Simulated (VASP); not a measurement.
# ZnNi (P4/mmm) in VASP: notebook

Runs on ZnNi. Level: r2SCAN. Tasks: single point.

Everything below comes from runs of VASP 6.6.1. Logs are shortened: lines on timing, memory, paths and dates and some standing lists are left out, and cuts for length are marked.

## 1. The cell of the first run

Symmetry: P4/mmm, No. 123, tetragonal system. Conventional cell: a = 2.719 Å, b = 2.719 Å, c = 3.220 Å, α = 90.00°, β = 90.00°, γ = 90.00°. Zn (site symmetry 4/mmm) has 8 Ni at 2.51 Å and 6 Zn at 2.72 to 3.22 Å within 3.3 Å. Within 3.3 Å of Ni (site symmetry 4/mmm) lie 8 Zn at 2.51 Å and 6 Ni at 2.72 to 3.22 Å.

## 2. Single point, r2SCAN (11.91 Å³/atom)

POSCAR

```
ZnNi
1.0
    2.7193731744      0.0000000000      0.0000000000
    0.0000000000      2.7193731744      0.0000000000
    0.0000000000      0.0000000000      3.2203259752
Zn Ni
1 1
Direct
    0.5000000000      0.5000000000      0.5000000000
    0.0000000000      0.0000000000      0.0000000000
```

INCAR.step1

```
SYSTEM = ZnNi
PREC = Accurate ; ENCUT = 520
ISMEAR = 0 ; SIGMA = 0.1
LREAL = .False. ; LASPH = .True.
NELM = 100 ; NBANDS = 18
GGA = PE ; ALGO = Normal
EDIFF = 1E-4 ; LWAVE = .True.
LCHARG = .False.
```

INCAR.step2

```
SYSTEM = ZnNi
PREC = Accurate ; ENCUT = 520
EDIFF = 1E-7 ; ISMEAR = 0
SIGMA = 0.1 ; LREAL = .False.
LASPH = .True. ; NELM = 100
ALGO = Normal ; ISIF = 2
LWAVE = .False. ; LCHARG = .False.
METAGGA = R2SCAN ; LMIXTAU = .True.
NBANDS = 18 ; ISTART = 1
```

KPOINTS

```
Automatic mesh
0
Gamma
  16 16 14
  0 0 0
```

Potentials or basis: VASP PAW PBE potentials, release 64 (Zn, Ni).

The run is started by

```console
cat potpaw_PBE.64/Zn/POTCAR potpaw_PBE.64/Ni/POTCAR > POTCAR
cp INCAR.step1 INCAR
mpirun -np 1 vasp_std > vasp.out
cp INCAR.step2 INCAR
mpirun -np 1 vasp_std > vasp.out
```

OUTCAR:

```text
SYSTEM = ZnNi
   PREC = Accurate
   ENCUT = 520
   EDIFF = 1E-7
   ISMEAR = 0
   LREAL = .False.
   LASPH = .True.
   NELM = 100
   ISIF = 2
   METAGGA = R2SCAN
   ISTART = 1

 ion  position               nearest neighbor table
   1  0.500  0.500  0.500-   2 2.51   2 2.51   2 2.51   2 2.51   2 2.51   2 2.51   2 2.51   2 2.51

   2  0.000  0.000  0.000-   1 2.51   1 2.51   1 2.51   1 2.51   1 2.51   1 2.51   1 2.51   1 2.51

  LATTYP: Found a simple tetragonal cell.
 ALAT       =     2.7193731744
 C/A-ratio  =     1.1842162766

  Lattice vectors:

 A1 = (   2.7193731744,   0.0000000000,   0.0000000000)
 A2 = (   0.0000000000,   2.7193731744,   0.0000000000)
 A3 = (   0.0000000000,   0.0000000000,   3.2203259752)

Analysis of symmetry for initial positions (statically):
=====================================================================
 Subroutine PRICEL returns:
 Original cell was already a primitive cell.

 Routine SETGRP: Setting up the symmetry group for a
 simple tetragonal supercell.

 Subroutine GETGRP returns: Found 16 space group operations
 (whereof 16 operations were pure point group operations)
 out of a pool of 16 trial point group operations.

The static configuration has the point symmetry D_4h.

Analysis of symmetry for dynamics (positions and initial velocities):
=====================================================================
 Subroutine PRICEL returns:
 Original cell was already a primitive cell.

 Routine SETGRP: Setting up the symmetry group for a
 simple tetragonal supercell.

 Subroutine GETGRP returns: Found 16 space group operations
 (whereof 16 operations were pure point group operations)
 out of a pool of 16 trial point group operations.

The dynamic configuration has the point symmetry D_4h.

 Subroutine INISYM returns: Found 16 space group operations
 (whereof 16 operations are pure point group operations),
 and found     1 'primitive' translations

----------------------------------------------------------------------------------------

                                     Primitive cell

  volume of cell :      23.8143

  direct lattice vectors                    reciprocal lattice vectors
     2.719373174  0.000000000  0.000000000     0.367731803  0.000000000  0.000000000
     0.000000000  2.719373174  0.000000000     0.000000000  0.367731803  0.000000000
     0.000000000  0.000000000  3.220325975     0.000000000  0.000000000  0.310527570

  length of vectors
     2.719373174  2.719373174  3.220325975     0.367731803  0.367731803  0.310527570

  position of ions in fractional coordinates (direct lattice)
     0.500000000  0.500000000  0.500000000
     0.000000000  0.000000000  0.000000000

  ion indices of the primitive-cell ions
   primitive index   ion index
                 1           1
                 2           2

----------------------------------------------------------------------------------------

 KPOINTS: Automatic mesh

Automatic generation of k-mesh.
 Grid dimensions read from file:
 generate k-points for:   16   16   14

 Generating k-lattice:

  Cartesian coordinates                     Fractional coordinates (reciprocal lattice)
     0.022983238  0.000000000  0.000000000     0.062500000  0.000000000  0.000000000
     0.000000000  0.022983238  0.000000000     0.000000000  0.062500000  0.000000000
     0.000000000  0.000000000  0.022180541     0.000000000  0.000000000  0.071428571

  Length of vectors
     0.022983238  0.022983238  0.022180541

  Shift w.r.t. Gamma in fractional coordinates (k-lattice)
     0.000000000  0.000000000  0.000000000

 Subroutine IBZKPT returns following result:
 ===========================================

 Found    360 irreducible k-points:

 Following reciprocal coordinates:
            Coordinates               Weight
  0.000000  0.000000  0.000000      1.000000
  0.062500  0.000000  0.000000      4.000000
  0.125000  0.000000  0.000000      4.000000
  0.187500  0.000000  0.000000      4.000000
  0.250000  0.000000  0.000000      4.000000
  0.312500  0.000000  0.000000      4.000000
[... 16 lines left out ...]
  0.437500  0.125000  0.000000      8.000000
  0.500000  0.125000  0.000000      4.000000
 [... further k-points ...]
   k-points           NKPTS =    360   k-points in BZ     NKDIM =    360   number of bands    NBANDS=     18
   number of dos      NEDOS =    301   number of ions     NIONS =      2
   total plane-waves  NPLWV =   9600
   dimension x,y,z NGX =    20 NGY =   20 NGZ =   24
   dimension x,y,z NGXF=    40 NGYF=   40 NGZF=   48
   ions per type =               1   1
   NGX,Y,Z   is equivalent  to a cutoff of  12.23, 12.23, 12.39 a.u.
   NGXF,Y,Z  is equivalent  to a cutoff of  24.45, 24.45, 24.78 a.u.
 SYSTEM =  ZnNi
   PREC   = accura    normal or accurate (medium, high low for compatibility)
   ISTART =      1    job   : 0-new  1-cont  2-samecut
   ICHARG =      0    charge: 1-file 2-atom 10-const
   ISPIN  =      1    spin polarized calculation?
   LNONCOLLINEAR =      F non collinear calculations
   LSORBIT =      F    spin-orbit coupling
   LASPH  =      T    aspherical Exc in radial PAW
   ENCUT  =  520.0 eV  38.22 Ry    6.18 a.u.   5.06  5.06  5.99*2*pi/ulx,y,z
   NELM   =    100;   NELMIN=  2; NELMDL=  0     # of ELM steps
   EDIFF  = 0.1E-06   stopping-criterion for ELM
   LREAL  =      F    real-space projection
   EDIFFG = 0.1E-05   stopping-criterion for IOM
   NSW    =      0    number of steps for IOM
   IBRION =     -1    ionic relax: 0-MD 1-quasi-New 2-CG
   NFREE  =      0    steps in history (QN), initial steepest desc. (CG)
   ISIF   =      2    stress and relaxation
   ISYM   =      2    0-nonsym 1-usesym 2-fastsym
   POTIM  = 0.5000    time-step for ionic-motion
   TEBEG  =    0.0;   TEEND  =   0.0 temperature during run
   PSTRESS=    0.0 pullay stress
   NELECT =      22.0000    total number of electrons
   NUPDOWN=      -1.0000    fix difference up-down
   EMIN   =  10.00;   EMAX   =-10.00  energy-range for DOS
   EFERMI =   0.00;   METHOD = LEGACY
   ISMEAR =     0;   SIGMA  =   0.10  broadening in eV -4-tet -1-fermi 0-gaus
   EFERMI_NEDOS =   21; number of points for ismear=-14 and -15
   IALGO  =     38    algorithm
   IMIX   =      4    mixing-type and parameters
     AMIX     =   0.40;   BMIX     =  1.00
     AMIX_MAG =   1.60;   BMIX_MAG =  1.00
  volume/ion in A,a.u.               =      11.91        80.35
  Fermi-wavevector in a.u.,A,eV,Ry     =   1.594422  3.013020 34.588473  2.542181
  Thomas-Fermi vector in A             =   2.692499
   LORBIT       =      0    0 simple, 1 ext, 2 COOP (PROOUT), +10 PAW based schemes
   METAGGA = R2SCAN    functional components
   LHFCALC =     F    Hartree Fock is set to
   AEXX    =    0.0000 exact exchange contribution
   IVDW    =     0    specifies the selected vdW correction
   LEPSILON=     F    determine dielectric tensor
   LRPA    =     F    only Hartree local field effects (RPA)
 non-spin polarized calculation
 Gauss-broadening in eV      SIGMA  =   0.10
  energy-cutoff  :      520.00
  volume of cell :       23.81
 maximum number of plane-waves:       660
   NGX = 11   NGY = 11   NGZ = 11

 number of electron      22.0000017 magnetization

 Free energy of the ion-electron system (eV)
  ---------------------------------------------------
  ext. energy  EPLUGINS =         0.00000000
  ---------------------------------------------------
  free energy    TOTEN  =       -21.35658730 eV

  energy without entropy =      -21.35373413  energy(sigma->0) =      -21.35516072

 E-fermi :   6.0071     XC(G=0): -13.9551

 val. band max:        6.0062594203   @ k =   0.3125   0.1250   0.4286
 cond. band min:       6.0176050554   @ k =   0.4375   0.1875   0.4286
 fundamental gap:      0.0113456350
 Fermi energy:         6.0071258629

 k-point     1 :       0.0000    0.0000    0.0000
  band No.  band energies     occupation
      1      -4.5289      2.00000
      2      -1.9860      2.00000
      3      -1.8955      2.00000
      4      -1.0902      2.00000
      5      -1.0902      2.00000
      6      -0.9203      2.00000
[... 10 lines left out ...]
     17      23.5191      0.00000
     18      29.7506      0.00000

 k-point     2 :       0.0625    0.0000    0.0000
  band No.  band energies     occupation
      1      -4.4412      2.00000
      2      -1.9684      2.00000
      3      -1.8785      2.00000
      4      -1.1056      2.00000
      5      -1.0858      2.00000
      6      -0.9317      2.00000
[... 10 lines left out ...]
     17      24.1070      0.00000
     18      29.3416      0.00000

 k-point     3 :       0.1250    0.0000    0.0000
  band No.  band energies     occupation
      1      -4.1810      2.00000
      2      -1.9208      2.00000
      3      -1.8249      2.00000
      4      -1.1491      2.00000
      5      -1.0735      2.00000
      6      -0.9642      2.00000
[... 10 lines left out ...]
     17      25.9191      0.00000
     18      27.9279      0.00000

 k-point     4 :       0.1875    0.0000    0.0000
  band No.  band energies     occupation
      1      -3.7582      2.00000
      2      -1.8555      2.00000
      3      -1.7299      2.00000
      4      -1.2135      2.00000
      5      -1.0549      2.00000
      6      -1.0125      2.00000
[... 375 lines left out ...]
      4      -1.4008      2.00000
      5      -1.0862      2.00000
      6      -0.4958      2.00000
[... 10 lines left out ...]
     17      21.8376      0.00000
     18      22.6445      0.00000

 k-point    23 :       0.4375    0.1250    0.0000
  band No.  band energies     occupation
      1      -1.7335      2.00000
      2      -1.5340      2.00000
      3      -1.4788      2.00000
      4      -1.4277      2.00000
      5      -1.0796      2.00000
      6       0.3388      2.00000
[... 10 lines left out ...]
     17      20.6347      0.00000
     18      21.1831      0.00000

 k-point    24 :       0.5000    0.1250    0.0000
  band No.  band energies     occupation
      1      -1.6775      2.00000
      2      -1.5150      2.00000
      3      -1.4937      2.00000
      4      -1.4475      2.00000
      5      -1.0773      2.00000
      6       1.0377      2.00000
[... 10 lines left out ...]
     17      19.7958      0.00000
     18      20.3516      0.00000

 [... further k-points ...]

------------------------ aborting loop because EDIFF is reached ----------------------------------------

  FORCE on cell =-STRESS in cart. coord.  units (eV):
  Direction    XX          YY          ZZ          XY          YZ          ZX
  --------------------------------------------------------------------------------------
  -------------------------------------------------------------------------------------
  Total       -0.5565157     -0.5565157     -0.5504043      0.0000000     -0.0000000      0.0000000
  in kB      -37.4412689    -37.4412689    -37.0301023      0.0000000     -0.0000000      0.0000000
  external PRESSURE =     -37.3042134 kB  Pullay stress =       0.0000000 kB

 VOLUME and BASIS-vectors are now :
 -----------------------------------------------------------------------------
  energy-cutoff  :      520.00
  volume of cell :       23.81
      direct lattice vectors                 reciprocal lattice vectors
     2.719373174  0.000000000  0.000000000     0.367731803  0.000000000  0.000000000
     0.000000000  2.719373174  0.000000000     0.000000000  0.367731803  0.000000000
     0.000000000  0.000000000  3.220325975     0.000000000  0.000000000  0.310527570

 POSITION                                       TOTAL-FORCE (eV/Angst)
 -----------------------------------------------------------------------------------
      1.35969      1.35969      1.61016         0.000000      0.000000      0.000000
      0.00000      0.00000      0.00000         0.000000      0.000000      0.000000
 -----------------------------------------------------------------------------------
    total drift:                               -0.000000      0.000000      0.000000

  FREE ENERGIE OF THE ION-ELECTRON SYSTEM (eV)
  ---------------------------------------------------
  free  energy   TOTEN  =       -21.3565873039 eV

  energy  without entropy=      -21.3537341313  energy(sigma->0) =      -21.35516072
```

Wall time 11 min (1 thread of Intel Xeon 8259CL, shared host); peak memory 0.27 GiB.

Results:

| Item | Value |
| --- | --- |
| Free energy | -21.3566 eV |
| Pressure | -3.7 GPa |
| Band gap on the k mesh | zero (bands 11 and 12 overlap by 6.47 eV) |

Levels at points of the mesh, in eV from the Fermi level:
```tsv
k point	band 7	band 8	band 9	band 10	band 11	band 12	band 13	band 14	band 15	band 16
(0.00, 0.00, 0.00)	-2.35	-2.22	-0.96	-0.96	-0.78	3.86	9.98	10.10	10.10	14.81
(0.50, 0.00, 0.00)	-4.17	-2.28	-2.26	-1.51	-1.02	0.41	11.21	11.47	12.48	14.23
(0.50, 0.50, 0.00)	-1.53	-1.40	-1.40	-0.50	-0.50	-0.25	4.83	5.41	13.50	15.05
(0.00, 0.00, 0.50)	-5.90	-2.48	-1.43	-1.43	-0.91	-0.82	14.76	14.76	15.83	16.03
(0.50, 0.00, 0.50)	-2.19	-1.99	-1.50	-1.21	-1.01	-0.72	3.25	3.75	18.02	19.25
(0.50, 0.50, 0.50)	-3.20	-3.20	-0.78	-0.24	5.60	5.60	5.71	5.73	5.73	6.14
```

Caveat: the cell stands under tension; the PAW data sets were made with another functional, which shifts forces and pressure a little. Spin polarisation is off, so any magnetic state and its effect on volume and gap are missing.

## 3. Single point, r2SCAN (12.25 Å³/atom)

This run uses another cell than the first one, of 12.25 Å³/atom.

POSCAR

```
ZnNi
1.0
    2.7455225975      0.0000000000      0.0000000000
    0.0000000000      2.7455225975      0.0000000000
    0.0000000000      0.0000000000      3.2512925477
Zn Ni
1 1
Direct
    0.5000000000      0.5000000000      0.5000000000
    0.0000000000      0.0000000000      0.0000000000
```

INCAR.step1

```
PREC = Accurate
ENCUT = 520
ISMEAR = 0
SIGMA = 0.1
LREAL = F
LASPH = T
NELM = 80
NBANDS = 18
GGA = PE
ALGO = Normal
EDIFF = 1E-4
LWAVE = T
LCHARG = F
```

INCAR.step2

```
PREC = Accurate
ENCUT = 520
EDIFF = 1E-6
ISMEAR = 0
SIGMA = 0.1
LREAL = F
LASPH = T
NELM = 80
ALGO = Normal
ISIF = 2
LWAVE = F
LCHARG = F
METAGGA = R2SCAN
LMIXTAU = T
NBANDS = 18
ISTART = 1
```

KPOINTS

```
regular mesh
0
Gamma
  16 16 14
```

Potentials or basis: VASP PAW PBE potentials, release 64 (Zn, Ni).

The run is started by

```console
cat potpaw_PBE.64/Zn/POTCAR potpaw_PBE.64/Ni/POTCAR > POTCAR
cp INCAR.step1 INCAR
mpirun -np 1 vasp_std > vasp.out
cp INCAR.step2 INCAR
mpirun -np 1 vasp_std > vasp.out
```

Run time: 8.6 min. Hardware: 1 thread of Intel Xeon 8259CL, shared host; peak memory 0.27 GiB.

The run converged. Its results:

- Free energy: -21.3311 eV
- Pressure: -7.9 GPa
- Band gap on the k mesh: zero (bands 11 and 12 overlap by 6.31 eV)

Stress tensor (GPa, compression positive):
```
-7.93  0.00  0.00
 0.00 -7.93  0.00
 0.00  0.00 -7.75
```

Levels at points of the mesh, in eV from the Fermi level:
```tsv
k point	band 8	band 9	band 10	band 11	band 12	band 13	band 14	band 15
(0.00, 0.00, 0.00)	-2.14	-0.93	-0.93	-0.75	3.81	9.75	9.92	9.92
(0.50, 0.00, 0.00)	-2.19	-2.16	-1.45	-0.98	0.39	10.98	11.25	12.26
(0.50, 0.50, 0.00)	-1.36	-1.36	-0.45	-0.45	-0.24	4.65	5.25	13.23
(0.00, 0.00, 0.50)	-2.37	-1.37	-1.37	-0.87	-0.79	14.46	14.46	15.61
(0.50, 0.00, 0.50)	-1.90	-1.41	-1.17	-0.98	-0.69	3.10	3.61	17.64
(0.50, 0.50, 0.50)	-3.07	-0.75	-0.23	5.47	5.51	5.51	5.61	5.61
```

Caveat: the cell stands under tension; the PAW data sets were made with another functional, which shifts forces and pressure a little. Spin polarisation is off, so any magnetic state and its effect on volume and gap are missing.

## 4. Single point, r2SCAN (12.25 Å³/atom)

This run uses another cell than the first one, of 12.25 Å³/atom.

POSCAR

```
ZnNi
1.0
    2.7455226001      0.0000000000      0.0000000000
    0.0000000000      2.7455226001      0.0000000000
    0.0000000000      0.0000000000      3.2512925487
Zn Ni
1 1
Direct
    0.5000000000      0.5000000000      0.5000000000
    0.0000000000      0.0000000000      0.0000000000
```

INCAR.step1

```
PREC = Accurate
ENCUT = 760
ISMEAR = 0
SIGMA = 0.1
LREAL = F
LASPH = T
NELM = 120
NBANDS = 22
GGA = PE
ALGO = Normal
EDIFF = 1E-5
LWAVE = T
LCHARG = F
GGA_COMPAT = F
```

INCAR.step2

```
PREC = Accurate
ENCUT = 760
EDIFF = 1E-6
ISMEAR = 0
SIGMA = 0.1
LREAL = F
LASPH = T
NELM = 120
ALGO = Normal
ISIF = 2
LWAVE = F
LCHARG = F
METAGGA = R2SCAN
LMIXTAU = T
NBANDS = 22
ISTART = 1
GGA_COMPAT = F
```

KPOINTS is that of step 3.

Potentials or basis: VASP PAW PBE potentials, release 64 (Zn, Ni_sv_GW).

The run is started by

```console
cat potpaw_PBE.64/Zn/POTCAR potpaw_PBE.64/Ni_sv_GW/POTCAR > POTCAR
cp INCAR.step1 INCAR
mpirun -np 1 vasp_std > vasp.out
cp INCAR.step2 INCAR
mpirun -np 1 vasp_std > vasp.out
```

Wall time 10 min (1 thread of Intel Xeon 6975P-C (Granite Rapids), shared host); peak memory 0.53 GiB.

The run converged. Its results:

```yaml
Free_energy: -22.2578 eV
Pressure: -8.3 GPa
Band_gap_on_the_k_mesh: zero (bands 15 and 16 overlap by 6.28 eV)
```

Levels at points of the mesh, in eV from the Fermi level:
```
           k point  band 13  band 14  band 15  band 16  band 17  band 18
(0.00, 0.00, 0.00)    -0.91    -0.91    -0.74     3.78     9.74     9.88
(0.50, 0.00, 0.00)    -2.15    -1.44    -0.96     0.41    10.98    11.21
(0.50, 0.50, 0.00)    -1.35    -0.48    -0.48    -0.22     4.66     5.24
(0.00, 0.00, 0.50)    -1.35    -1.35    -0.86    -0.77    14.46    14.46
(0.50, 0.00, 0.50)    -1.45    -1.16    -0.96    -0.67     3.12     3.59
(0.50, 0.50, 0.50)    -0.73    -0.21     5.45     5.45     5.45     5.62
```

Caveat: the cell stands under tension; the PAW data sets were made with another functional, which shifts forces and pressure a little. Spin polarisation is off, so any magnetic state and its effect on volume and gap are missing.

(Continued in part 2 of 2.)
